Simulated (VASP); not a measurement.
# Gap, carriers and strain in GaP (F-43m), part 2 of 3

Wanted: where the band edges of GaP lie, how heavy the carriers are and how strain moves the gap. The start is a cell from a database of measured crystal structures.

VASP 6.6.1, plane waves and PAW; the level of theory is named at each step.

So far, least gap on mesh and path (eV): step 3 (bands on a dense mesh, LDA) 1.44; step 5 (bands with spin-orbit coupling, LDA, spin-orbit coupling) 1.41.

## Step 8: Bands on the mesh of the strain series

The unstrained gap is taken on the mesh of the strained cells, so that mesh errors cancel.

Contents of INCAR:

```
SYSTEM = GaP
PREC = Accurate
ENCUT = 400
EDIFF = 1E-06
NELM = 100
ISMEAR = 0
SIGMA = 0.02
LREAL = .FALSE.
ALGO = Normal
GGA = CA
NBANDS = 21
LORBIT = 11
LWAVE = .FALSE.
LCHARG = .FALSE.
KPAR = 4
ISIF = 2
```

Contents of POSCAR:

```
GaP
1.0
    0.0000000000      2.7252500000      2.7252500000
    2.7252500000      0.0000000000      2.7252500000
    2.7252500000      2.7252500000      0.0000000000
Ga P
1 1
Direct
    0.0000000000      0.0000000000      0.0000000000
    0.7500000000      0.7500000000      0.7500000000
```

Contents of KPOINTS:

```
Automatic mesh
0
Gamma
8 8 8
0 0 0
```

Contents of KPOINTS_OPT:

```
Line mode
16
Line-mode
Reciprocal
  0.00000000   0.00000000   0.00000000 GAMMA
  0.50000000   0.00000000   0.50000000 X

  0.50000000   0.00000000   0.50000000 X
  0.50000000   0.25000000   0.75000000 W

  0.50000000   0.25000000   0.75000000 W
  0.37500000   0.37500000   0.75000000 K

  0.37500000   0.37500000   0.75000000 K
  0.00000000   0.00000000   0.00000000 GAMMA

  0.00000000   0.00000000   0.00000000 GAMMA
  0.50000000   0.50000000   0.50000000 L

  0.50000000   0.50000000   0.50000000 L
  0.62500000   0.25000000   0.62500000 U

  0.62500000   0.25000000   0.62500000 U
  0.50000000   0.25000000   0.75000000 W

  0.50000000   0.25000000   0.75000000 W
  0.50000000   0.50000000   0.50000000 L

  0.50000000   0.50000000   0.50000000 L
  0.37500000   0.37500000   0.75000000 K

  0.62500000   0.25000000   0.62500000 U
  0.50000000   0.00000000   0.50000000 X
```

The projector-augmented-wave data sets are Ga_d and P (LDA family, release 64).

Run with:

```
$ mpirun -np 4 vasp_std
```

The job ended after 18 s (4 MPI ranks of Intel Xeon Platinum 8488C (Sapphire Rapids), shared host; peak memory 0.6 GiB).

Numbers from this step:

```
SCF cycles                        : 12
bands                             : 21
irreducible k-points              : 29
free energy (TOTEN)               : -10.44 eV
Fermi energy                      : 4.649 eV
pressure                          : -2.866 GPa
least gap on mesh and path        : 1.440 eV
least direct gap on mesh and path : 1.637 eV
conduction bottom at k            : 0.4333, 0, 0.4333
```

The electronic bands at the labelled points (eV, zero at the valence-band top; v1 is the highest filled band, c1 the lowest empty one):

| point | v3 | v2 | v1 | c1 | c2 | c3 | c4 |
| --- | --- | --- | --- | --- | --- | --- | --- |
| Γ | 0.00 | 0.00 | 0.00 | 1.64 | 3.79 | 3.79 | 3.79 |
| 0.47 of the way | -3.45 | -1.57 | -1.57 | 2.16 | 3.69 | 6.38 | 6.38 |
| X | -6.84 | -2.71 | -2.71 | 1.50 | 1.68 | 10.45 | 10.45 |
| 0.47 of the way | -6.75 | -3.16 | -3.09 | 2.50 | 2.69 | 8.57 | 8.67 |
| W | -6.63 | -3.62 | -3.47 | 4.59 | 4.78 | 5.97 | 6.02 |
| 0.47 of the way | -6.62 | -3.87 | -2.90 | 3.16 | 4.76 | 6.77 | 7.13 |
| K | -6.63 | -3.99 | -2.28 | 2.04 | 4.69 | 8.13 | 8.15 |
| 0.47 of the way | -4.56 | -2.70 | -0.77 | 3.18 | 5.02 | 5.07 | 5.74 |
| Γ | 0.00 | 0.00 | 0.00 | 1.64 | 3.79 | 3.79 | 3.79 |
| 0.47 of the way | -3.64 | -0.61 | -0.61 | 2.06 | 4.61 | 4.61 | 5.92 |
| L | -6.71 | -1.13 | -1.13 | 1.51 | 4.63 | 4.63 | 8.05 |
| 0.47 of the way | -6.55 | -2.86 | -1.58 | 2.65 | 4.66 | 5.73 | 7.80 |
| U | -6.63 | -3.99 | -2.28 | 2.04 | 4.69 | 8.13 | 8.15 |
| 0.47 of the way | -6.62 | -3.89 | -2.78 | 2.93 | 4.75 | 6.96 | 7.32 |
| W | -6.63 | -3.62 | -3.47 | 4.59 | 4.78 | 5.97 | 6.02 |
| 0.53 of the way | -6.51 | -3.10 | -1.86 | 3.23 | 4.16 | 6.23 | 7.82 |
| L | -6.71 | -1.13 | -1.13 | 1.51 | 4.63 | 4.63 | 8.05 |
| 0.53 of the way | -6.51 | -3.15 | -1.68 | 2.63 | 4.91 | 6.03 | 7.54 |
| K | -6.63 | -3.99 | -2.28 | 2.04 | 4.69 | 8.13 | 8.15 |
| jump to U | -6.63 | -3.99 | -2.28 | 2.04 | 4.69 | 8.13 | 8.15 |
| 0.47 of the way | -6.78 | -3.34 | -2.58 | 1.71 | 2.74 | 9.29 | 9.48 |
| X | -6.84 | -2.71 | -2.71 | 1.50 | 1.68 | 10.45 | 10.45 |

Of the projections kept (Ga, P), the largest for each band there; the rest of the weight can lie on other orbitals:

| point | v3 | v2 | v1 | c1 | c2 | c3 | c4 |
| --- | --- | --- | --- | --- | --- | --- | --- |
| Γ | P 0.72 | P 0.72 | P 0.72 | Ga 0.50 | Ga 0.92 | Ga 0.92 | Ga 0.92 |
| X | Ga 0.76 | P 0.59 | P 0.59 | Ga 0.72 | Ga 0.74 | Ga 0.63 | Ga 0.63 |
| W | Ga 0.78 | P 0.60 | P 0.52 | P 0.66 | P 0.52 | Ga 0.77 | Ga 0.96 |
| K | Ga 0.75 | P 0.56 | P 0.59 | Ga 0.72 | Ga 0.50 | Ga 0.56 | Ga 0.64 |
| Γ | P 0.72 | P 0.72 | P 0.72 | Ga 0.50 | Ga 0.92 | Ga 0.92 | Ga 0.92 |
| L | Ga 0.63 | P 0.63 | P 0.63 | Ga 0.65 | Ga 0.83 | Ga 0.83 | P 0.60 |

The path shows an indirect gap of 1.44 eV (valence top at Γ, conduction bottom between Γ and X). The least direct gap is 1.64 eV.

## Step 9: Strained cell, atoms relaxed, strain hydrostatic -0.5 %

Strain can move atoms inside the cell where symmetry leaves them free, so a relaxation comes before the gap is read.

Changes to INCAR since step 8:

```diff
@@ -10,3 +10,3 @@
 GGA = CA
-NBANDS = 21
+NBANDS = 15
 LORBIT = 11
@@ -15,2 +15,5 @@
 KPAR = 4
+IBRION = 2
+NSW = 30
 ISIF = 2
+EDIFFG = -0.003
```

Contents of POSCAR:

```
GaP
1.0
    0.0000000000      2.7116237500      2.7116237500
    2.7116237500      0.0000000000      2.7116237500
    2.7116237500      2.7116237500      0.0000000000
Ga P
1 1
Direct
    0.0000000000      0.0000000000      0.0000000000
    0.7500000000      0.7500000000      0.7500000000
```

KPOINTS is that of step 8.

Run with:

```
$ mpirun -np 4 vasp_std
```

The job ended after 5.4 s (4 MPI ranks; peak memory 0.51 GiB).

The forces vanish from the start, and no atom moves.

Numbers from this step:

```
bands                          : 15
free energy (TOTEN)            : -10.45 eV
Fermi energy                   : 4.787 eV
pressure                       : -1.657 GPa
conduction bottom at k         : 0.5, 0.5, 0
gap on the k-mesh              : 1.466 eV
least direct gap on the k-mesh : 1.761 eV
```

## Step 10: Bands of the strained cell, strain hydrostatic -0.5 %

The gap is read at the strained, relaxed geometry.

Changes to INCAR since step 9:

```diff
@@ -10,3 +10,3 @@
 GGA = CA
-NBANDS = 15
+NBANDS = 21
 LORBIT = 11
@@ -15,5 +15,2 @@
 KPAR = 4
-IBRION = 2
-NSW = 30
 ISIF = 2
-EDIFFG = -0.003
```

POSCAR is that of step 9.

KPOINTS is that of step 9.

KPOINTS_OPT is that of step 8.

Run with:

```
$ mpirun -np 4 vasp_std
```

Run time: 15 s. Hardware: 4 MPI ranks; peak memory 0.62 GiB.

Numbers from this step:

```
bands                             : 21
Fermi energy                      : 4.847 eV
pressure                          : -1.653 GPa
least gap on mesh and path        : 1.415 eV
least direct gap on mesh and path : 1.761 eV
conduction bottom at k            : 0.4333, 0, 0.4333
```

The electronic bands at the labelled points (eV, zero at the valence-band top; v1 is the highest filled band, c1 the lowest empty one):

| point | v3 | v2 | v1 | c1 | c2 | c3 | c4 |
| --- | --- | --- | --- | --- | --- | --- | --- |
| Γ | 0.00 | 0.00 | 0.00 | 1.76 | 3.79 | 3.79 | 3.79 |
| 0.53 of the way | -4.02 | -1.86 | -1.86 | 1.92 | 3.46 | 6.99 | 6.99 |
| X | -6.91 | -2.76 | -2.76 | 1.47 | 1.67 | 10.57 | 10.57 |
| 0.47 of the way | -6.82 | -3.22 | -3.16 | 2.49 | 2.69 | 8.64 | 8.74 |
| W | -6.70 | -3.69 | -3.55 | 4.60 | 4.84 | 6.01 | 6.01 |
| 0.47 of the way | -6.69 | -3.94 | -2.96 | 3.16 | 4.79 | 6.81 | 7.17 |
| K | -6.70 | -4.07 | -2.32 | 2.03 | 4.72 | 8.19 | 8.21 |
| 0.53 of the way | -4.04 | -2.32 | -0.59 | 3.20 | 4.73 | 4.78 | 5.77 |
| Γ | 0.00 | 0.00 | 0.00 | 1.76 | 3.79 | 3.79 | 3.79 |
| 0.53 of the way | -4.25 | -0.74 | -0.74 | 2.00 | 4.70 | 4.70 | 6.53 |
| L | -6.80 | -1.15 | -1.15 | 1.56 | 4.63 | 4.63 | 8.08 |
| 0.47 of the way | -6.62 | -2.91 | -1.61 | 2.68 | 4.68 | 5.75 | 7.86 |
| U | -6.70 | -4.07 | -2.32 | 2.03 | 4.72 | 8.19 | 8.21 |
| 0.47 of the way | -6.69 | -3.97 | -2.84 | 2.93 | 4.78 | 7.00 | 7.37 |
| W | -6.70 | -3.69 | -3.55 | 4.60 | 4.84 | 6.01 | 6.01 |
| 0.47 of the way | -6.55 | -3.43 | -2.11 | 3.49 | 4.19 | 6.50 | 7.88 |
| L | -6.80 | -1.15 | -1.15 | 1.56 | 4.63 | 4.63 | 8.08 |
| 0.47 of the way | -6.62 | -2.91 | -1.61 | 2.68 | 4.68 | 5.75 | 7.86 |
| K | -6.70 | -4.07 | -2.32 | 2.03 | 4.72 | 8.19 | 8.21 |
| jump to U | -6.70 | -4.07 | -2.32 | 2.03 | 4.72 | 8.19 | 8.21 |
| 0.53 of the way | -6.86 | -3.29 | -2.66 | 1.66 | 2.50 | 9.57 | 9.75 |
| X | -6.91 | -2.76 | -2.76 | 1.47 | 1.67 | 10.57 | 10.57 |

Of the projections kept (Ga, P), the largest for each band there; the rest of the weight can lie on other orbitals:

| point | v3 | v2 | v1 | c1 | c2 | c3 | c4 |
| --- | --- | --- | --- | --- | --- | --- | --- |
| Γ | P 0.71 | P 0.71 | P 0.71 | P 0.51 | Ga 0.92 | Ga 0.92 | Ga 0.92 |
| X | Ga 0.76 | P 0.58 | P 0.58 | Ga 0.72 | Ga 0.75 | Ga 0.64 | Ga 0.64 |
| W | Ga 0.78 | P 0.60 | P 0.52 | P 0.66 | P 0.52 | Ga 0.96 | Ga 0.77 |
| K | Ga 0.75 | P 0.55 | P 0.59 | Ga 0.72 | Ga 0.50 | Ga 0.56 | Ga 0.64 |
| Γ | P 0.71 | P 0.71 | P 0.71 | P 0.51 | Ga 0.92 | Ga 0.92 | Ga 0.92 |
| L | Ga 0.63 | P 0.63 | P 0.63 | Ga 0.65 | Ga 0.84 | Ga 0.84 | P 0.59 |

The path shows an indirect gap of 1.41 eV (valence top at Γ, conduction bottom between Γ and X). The least direct gap is 1.76 eV.

## Step 11: Strained cell, atoms relaxed, strain hydrostatic 0.5 %

Changes to INCAR since step 10:

```diff
@@ -10,3 +10,3 @@
 GGA = CA
-NBANDS = 21
+NBANDS = 15
 LORBIT = 11
@@ -15,2 +15,5 @@
 KPAR = 4
+IBRION = 2
+NSW = 30
 ISIF = 2
+EDIFFG = -0.003
```

Contents of POSCAR:

```
GaP
1.0
    0.0000000000      2.7388762500      2.7388762500
    2.7388762500      0.0000000000      2.7388762500
    2.7388762500      2.7388762500      0.0000000000
Ga P
1 1
Direct
    0.0000000000      0.0000000000      0.0000000000
    0.7500000000      0.7500000000      0.7500000000
```

KPOINTS is that of step 10.

Run with:

```
$ mpirun -np 4 vasp_std
```

Wall time 6 s (4 MPI ranks); peak memory 0.53 GiB; 14 s of CPU time.

The forces vanish from the start, and no atom moves.

## Step 12: Bands of the strained cell, strain hydrostatic 0.5 %

Changes to INCAR since step 11:

```diff
@@ -10,3 +10,3 @@
 GGA = CA
-NBANDS = 15
+NBANDS = 21
 LORBIT = 11
@@ -15,5 +15,2 @@
 KPAR = 4
-IBRION = 2
-NSW = 30
 ISIF = 2
-EDIFFG = -0.003
```

POSCAR is that of step 11.

KPOINTS is that of step 11.

KPOINTS_OPT is that of step 10.

Run with:

```
$ mpirun -np 4 vasp_std
```

Wall time 17 s (4 MPI ranks); peak memory 0.61 GiB; 57 s of CPU time.

The electronic bands at the labelled points (eV, zero at the valence-band top; v1 is the highest filled band, c1 the lowest empty one):

| point | v3 | v2 | v1 | c1 | c2 | c3 | c4 |
| --- | --- | --- | --- | --- | --- | --- | --- |
| Γ | 0.00 | 0.00 | 0.00 | 1.51 | 3.79 | 3.79 | 3.79 |
| 0.53 of the way | -4.00 | -1.79 | -1.79 | 1.95 | 3.42 | 6.89 | 6.89 |
| X | -6.77 | -2.66 | -2.66 | 1.53 | 1.70 | 10.34 | 10.34 |
| 0.53 of the way | -6.67 | -3.19 | -3.11 | 2.78 | 2.95 | 8.13 | 8.20 |
| W | -6.57 | -3.55 | -3.40 | 4.59 | 4.71 | 5.92 | 6.02 |
| 0.53 of the way | -6.56 | -3.82 | -2.73 | 2.93 | 4.71 | 6.91 | 7.28 |
| K | -6.56 | -3.91 | -2.23 | 2.06 | 4.66 | 8.07 | 8.10 |
| 0.47 of the way | -4.53 | -2.65 | -0.76 | 3.13 | 5.00 | 5.05 | 5.70 |
| Γ | 0.00 | 0.00 | 0.00 | 1.51 | 3.79 | 3.79 | 3.79 |
| 0.47 of the way | -3.61 | -0.60 | -0.60 | 2.01 | 4.60 | 4.60 | 5.85 |
| L | -6.63 | -1.11 | -1.11 | 1.47 | 4.63 | 4.63 | 8.02 |
| 0.47 of the way | -6.47 | -2.82 | -1.55 | 2.63 | 4.64 | 5.72 | 7.74 |
| U | -6.56 | -3.91 | -2.23 | 2.06 | 4.66 | 8.07 | 8.10 |
| 0.53 of the way | -6.56 | -3.79 | -2.84 | 3.16 | 4.73 | 6.73 | 7.08 |
| W | -6.57 | -3.55 | -3.40 | 4.59 | 4.71 | 5.92 | 6.02 |
| 0.47 of the way | -6.41 | -3.32 | -2.02 | 3.40 | 4.20 | 6.40 | 7.80 |
| L | -6.63 | -1.11 | -1.11 | 1.47 | 4.63 | 4.63 | 8.02 |
| 0.47 of the way | -6.47 | -2.82 | -1.55 | 2.63 | 4.64 | 5.72 | 7.74 |
| K | -6.56 | -3.91 | -2.23 | 2.06 | 4.66 | 8.07 | 8.10 |
| jump to U | -6.56 | -3.91 | -2.23 | 2.06 | 4.66 | 8.07 | 8.10 |
| 0.47 of the way | -6.71 | -3.27 | -2.53 | 1.73 | 2.74 | 9.20 | 9.40 |
| X | -6.77 | -2.66 | -2.66 | 1.53 | 1.70 | 10.34 | 10.34 |

Of the projections kept (Ga, P), the largest for each band there; the rest of the weight can lie on other orbitals:

| point | v3 | v2 | v1 | c1 | c2 | c3 | c4 |
| --- | --- | --- | --- | --- | --- | --- | --- |
| Γ | P 0.72 | P 0.72 | P 0.72 | Ga 0.51 | Ga 0.92 | Ga 0.92 | Ga 0.92 |
| X | Ga 0.76 | P 0.59 | P 0.59 | Ga 0.72 | Ga 0.73 | Ga 0.63 | Ga 0.63 |
| W | Ga 0.78 | P 0.60 | P 0.53 | P 0.66 | P 0.53 | Ga 0.77 | Ga 0.97 |
| K | Ga 0.76 | P 0.56 | P 0.60 | Ga 0.72 | P 0.51 | Ga 0.57 | Ga 0.64 |
| Γ | P 0.72 | P 0.72 | P 0.72 | Ga 0.51 | Ga 0.92 | Ga 0.92 | Ga 0.92 |
| L | Ga 0.63 | P 0.64 | P 0.64 | Ga 0.65 | Ga 0.83 | Ga 0.83 | P 0.61 |

The path shows an indirect gap of 1.46 eV (valence top at Γ, conduction bottom between Γ and X). The least direct gap is 1.51 eV.

## Step 13: Strained cell, atoms relaxed, strain along x -0.5 %

Changes to INCAR since step 12:

```diff
@@ -10,3 +10,3 @@
 GGA = CA
-NBANDS = 21
+NBANDS = 15
 LORBIT = 11
@@ -15,2 +15,5 @@
 KPAR = 4
+IBRION = 2
+NSW = 30
 ISIF = 2
+EDIFFG = -0.003
```

Contents of POSCAR:

```
GaP
1.0
    0.0000000000      2.7252500000      2.7252500000
    2.7116237500      0.0000000000      2.7252500000
    2.7116237500      2.7252500000      0.0000000000
Ga P
1 1
Direct
    0.0000000000      0.0000000000      0.0000000000
    0.7500000000      0.7500000000      0.7500000000
```

KPOINTS is that of step 12.

Run with:

```
$ mpirun -np 4 vasp_std
```

Run time: 7.6 s. Hardware: 4 MPI ranks; peak memory 0.55 GiB.

The run keeps the 8 symmetry operations of its start, so it cannot find a distortion of lower symmetry.

The forces vanish from the start, and no atom moves.

## Step 14: Bands of the strained cell, strain along x -0.5 %

Changes to INCAR since step 13:

```diff
@@ -10,3 +10,3 @@
 GGA = CA
-NBANDS = 15
+NBANDS = 21
 LORBIT = 11
@@ -15,5 +15,2 @@
 KPAR = 4
-IBRION = 2
-NSW = 30
 ISIF = 2
-EDIFFG = -0.003
```

POSCAR is that of step 13.

KPOINTS is that of step 13.

Contents of KPOINTS_OPT:

```
Line mode
16
Line-mode
Reciprocal
  0.00000000   0.00000000   0.00000000 GAMMA
  0.50000000   0.00000000   0.50000000 X

  0.50000000   0.00000000   0.50000000 X
  0.75251888   0.25251888   0.50000000 Y

  0.75251888   0.25251888   0.50000000 Y
  0.75251888   0.37625944   0.37625944 S

  0.75251888   0.37625944   0.37625944 S
  0.00000000   0.00000000   0.00000000 GAMMA

  0.00000000   0.00000000   0.00000000 GAMMA
  0.00000000  -0.50000000  -0.50000000 Z

  0.00000000  -0.50000000  -0.50000000 Z
  0.24748112  -0.37625944  -0.37625944 S1

  0.24748112  -0.37625944  -0.37625944 S1
  0.50000000   0.00000000   0.00000000 N

  0.50000000   0.00000000   0.00000000 N
  0.50000000  -0.25000000   0.25000000 P

  0.50000000  -0.25000000   0.25000000 P
  0.24748112  -0.50000000  -0.25251888 Y1

  0.24748112  -0.50000000  -0.25251888 Y1
  0.00000000  -0.50000000  -0.50000000 Z

  0.50000000   0.00000000   0.50000000 X
  0.50000000  -0.25000000   0.25000000 P
```

Run with:

```
$ mpirun -np 4 vasp_std
```

The job ended after 21 s (4 MPI ranks; peak memory 0.68 GiB).

Electronic bands along the path, in eV, zero at the valence-band top; v1 is the highest filled band, c1 the lowest empty one:

| point | v3 | v2 | v1 | c1 | c2 | c3 | c4 |
| --- | --- | --- | --- | --- | --- | --- | --- |
| Γ | -0.03 | -0.03 | 0.00 | 1.66 | 3.76 | 3.78 | 3.78 |
| 0.47 of the way | -3.47 | -1.60 | -1.59 | 2.15 | 3.69 | 6.34 | 6.41 |
| X | -6.89 | -2.73 | -2.73 | 1.48 | 1.68 | 10.47 | 10.47 |
| 0.47 of the way | -6.80 | -3.19 | -3.13 | 2.50 | 2.70 | 8.50 | 8.60 |
| Y | -6.67 | -3.66 | -3.52 | 4.56 | 4.76 | 5.95 | 5.98 |
| 0.53 of the way | -6.66 | -3.93 | -2.84 | 2.85 | 4.66 | 7.00 | 7.35 |
| S | -6.66 | -4.03 | -2.34 | 1.98 | 4.60 | 8.16 | 8.18 |
| 0.47 of the way | -4.59 | -2.73 | -0.82 | 3.16 | 5.05 | 5.06 | 5.73 |
| Γ | -0.03 | -0.03 | 0.00 | 1.66 | 3.76 | 3.78 | 3.78 |
| 0.47 of the way | -3.45 | -1.62 | -1.62 | 2.11 | 3.69 | 6.38 | 6.38 |
| Z | -6.86 | -2.77 | -2.77 | 1.44 | 1.63 | 10.47 | 10.47 |
| 0.47 of the way | -6.82 | -3.27 | -2.67 | 1.63 | 2.44 | 9.51 | 9.68 |
| S1 | -6.66 | -4.03 | -2.34 | 1.98 | 4.60 | 8.16 | 8.18 |
| 0.53 of the way | -6.59 | -2.88 | -1.63 | 2.62 | 4.67 | 5.71 | 7.76 |
| N | -6.76 | -1.18 | -1.13 | 1.51 | 4.59 | 4.63 | 8.04 |
| 0.47 of the way | -6.56 | -3.15 | -1.88 | 3.26 | 4.15 | 6.22 | 7.83 |
| P | -6.68 | -3.66 | -3.52 | 4.61 | 4.82 | 6.02 | 6.04 |
| 0.47 of the way | -6.67 | -4.04 | -2.31 | 2.06 | 4.72 | 8.06 | 8.16 |
| Y1 | -6.67 | -3.66 | -3.52 | 4.56 | 4.76 | 5.95 | 5.98 |
| 0.53 of the way | -6.78 | -3.21 | -3.14 | 2.43 | 2.62 | 8.60 | 8.70 |
| Z | -6.86 | -2.77 | -2.77 | 1.44 | 1.63 | 10.47 | 10.47 |
| jump to X | -6.89 | -2.73 | -2.73 | 1.48 | 1.68 | 10.47 | 10.47 |
| 0.53 of the way | -6.78 | -3.28 | -3.21 | 2.77 | 2.97 | 8.23 | 8.32 |
| P | -6.68 | -3.66 | -3.52 | 4.61 | 4.82 | 6.02 | 6.04 |

Of the projections kept (Ga, P), the largest for each band there; the rest of the weight can lie on other orbitals:

| point | v3 | v2 | v1 | c1 | c2 | c3 | c4 |
| --- | --- | --- | --- | --- | --- | --- | --- |
| Γ | P 0.71 | P 0.71 | P 0.72 | Ga 0.50 | Ga 0.92 | Ga 0.92 | Ga 0.92 |
| X | Ga 0.76 | P 0.59 | P 0.58 | Ga 0.72 | Ga 0.74 | Ga 0.63 | Ga 0.64 |
| Y | Ga 0.78 | P 0.60 | P 0.52 | P 0.66 | P 0.52 | Ga 0.77 | Ga 0.96 |
| S | Ga 0.75 | P 0.56 | P 0.59 | Ga 0.72 | Ga 0.51 | Ga 0.56 | Ga 0.64 |
| Γ | P 0.71 | P 0.71 | P 0.72 | Ga 0.50 | Ga 0.92 | Ga 0.92 | Ga 0.92 |
| Z | Ga 0.76 | P 0.58 | P 0.58 | Ga 0.72 | Ga 0.74 | Ga 0.63 | Ga 0.63 |

On this path the gap is indirect, 1.38 eV, with the valence top at Γ and the conduction bottom between Γ and Z. The least direct gap is 1.66 eV.

## Step 15: Strained cell, atoms relaxed, strain along x 0.5 %

Changes to INCAR since step 14:

```diff
@@ -10,3 +10,3 @@
 GGA = CA
-NBANDS = 21
+NBANDS = 15
 LORBIT = 11
@@ -15,2 +15,5 @@
 KPAR = 4
+IBRION = 2
+NSW = 30
 ISIF = 2
+EDIFFG = -0.003
```

Contents of POSCAR:

```
GaP
1.0
    0.0000000000      2.7252500000      2.7252500000
    2.7388762500      0.0000000000      2.7252500000
    2.7388762500      2.7252500000      0.0000000000
Ga P
1 1
Direct
    0.0000000000      0.0000000000      0.0000000000
    0.7500000000      0.7500000000      0.7500000000
```

KPOINTS is that of step 14.

Run with:

```
$ mpirun -np 4 vasp_std
```

It took 8.4 s on 4 MPI ranks; peak memory 0.55 GiB.

The forces vanish from the start, and no atom moves.

[end of part 2 of 3]

[Lines on the potential files, build, host, timing and source positions are cut from VASP's logs without a mark.]

[Logs are printed without paths, hosts, clocks, repeated set-up lines and the standing remarks that a program may print on its own settings, such as how far it seeks lower states.]

[Hosts, paths, dates, database ids (printed as entryN), source tags and the programs' standing remarks are cut or masked in the printed files.]

[In band tables of VASP the shares of atoms and orbitals are scaled to a sum of 1 inside the atoms' spheres.]

[Gaps and slopes under strain along one axis are those of the sampled path and mesh points; where strain splits equal valleys, another of them can be the edge.]
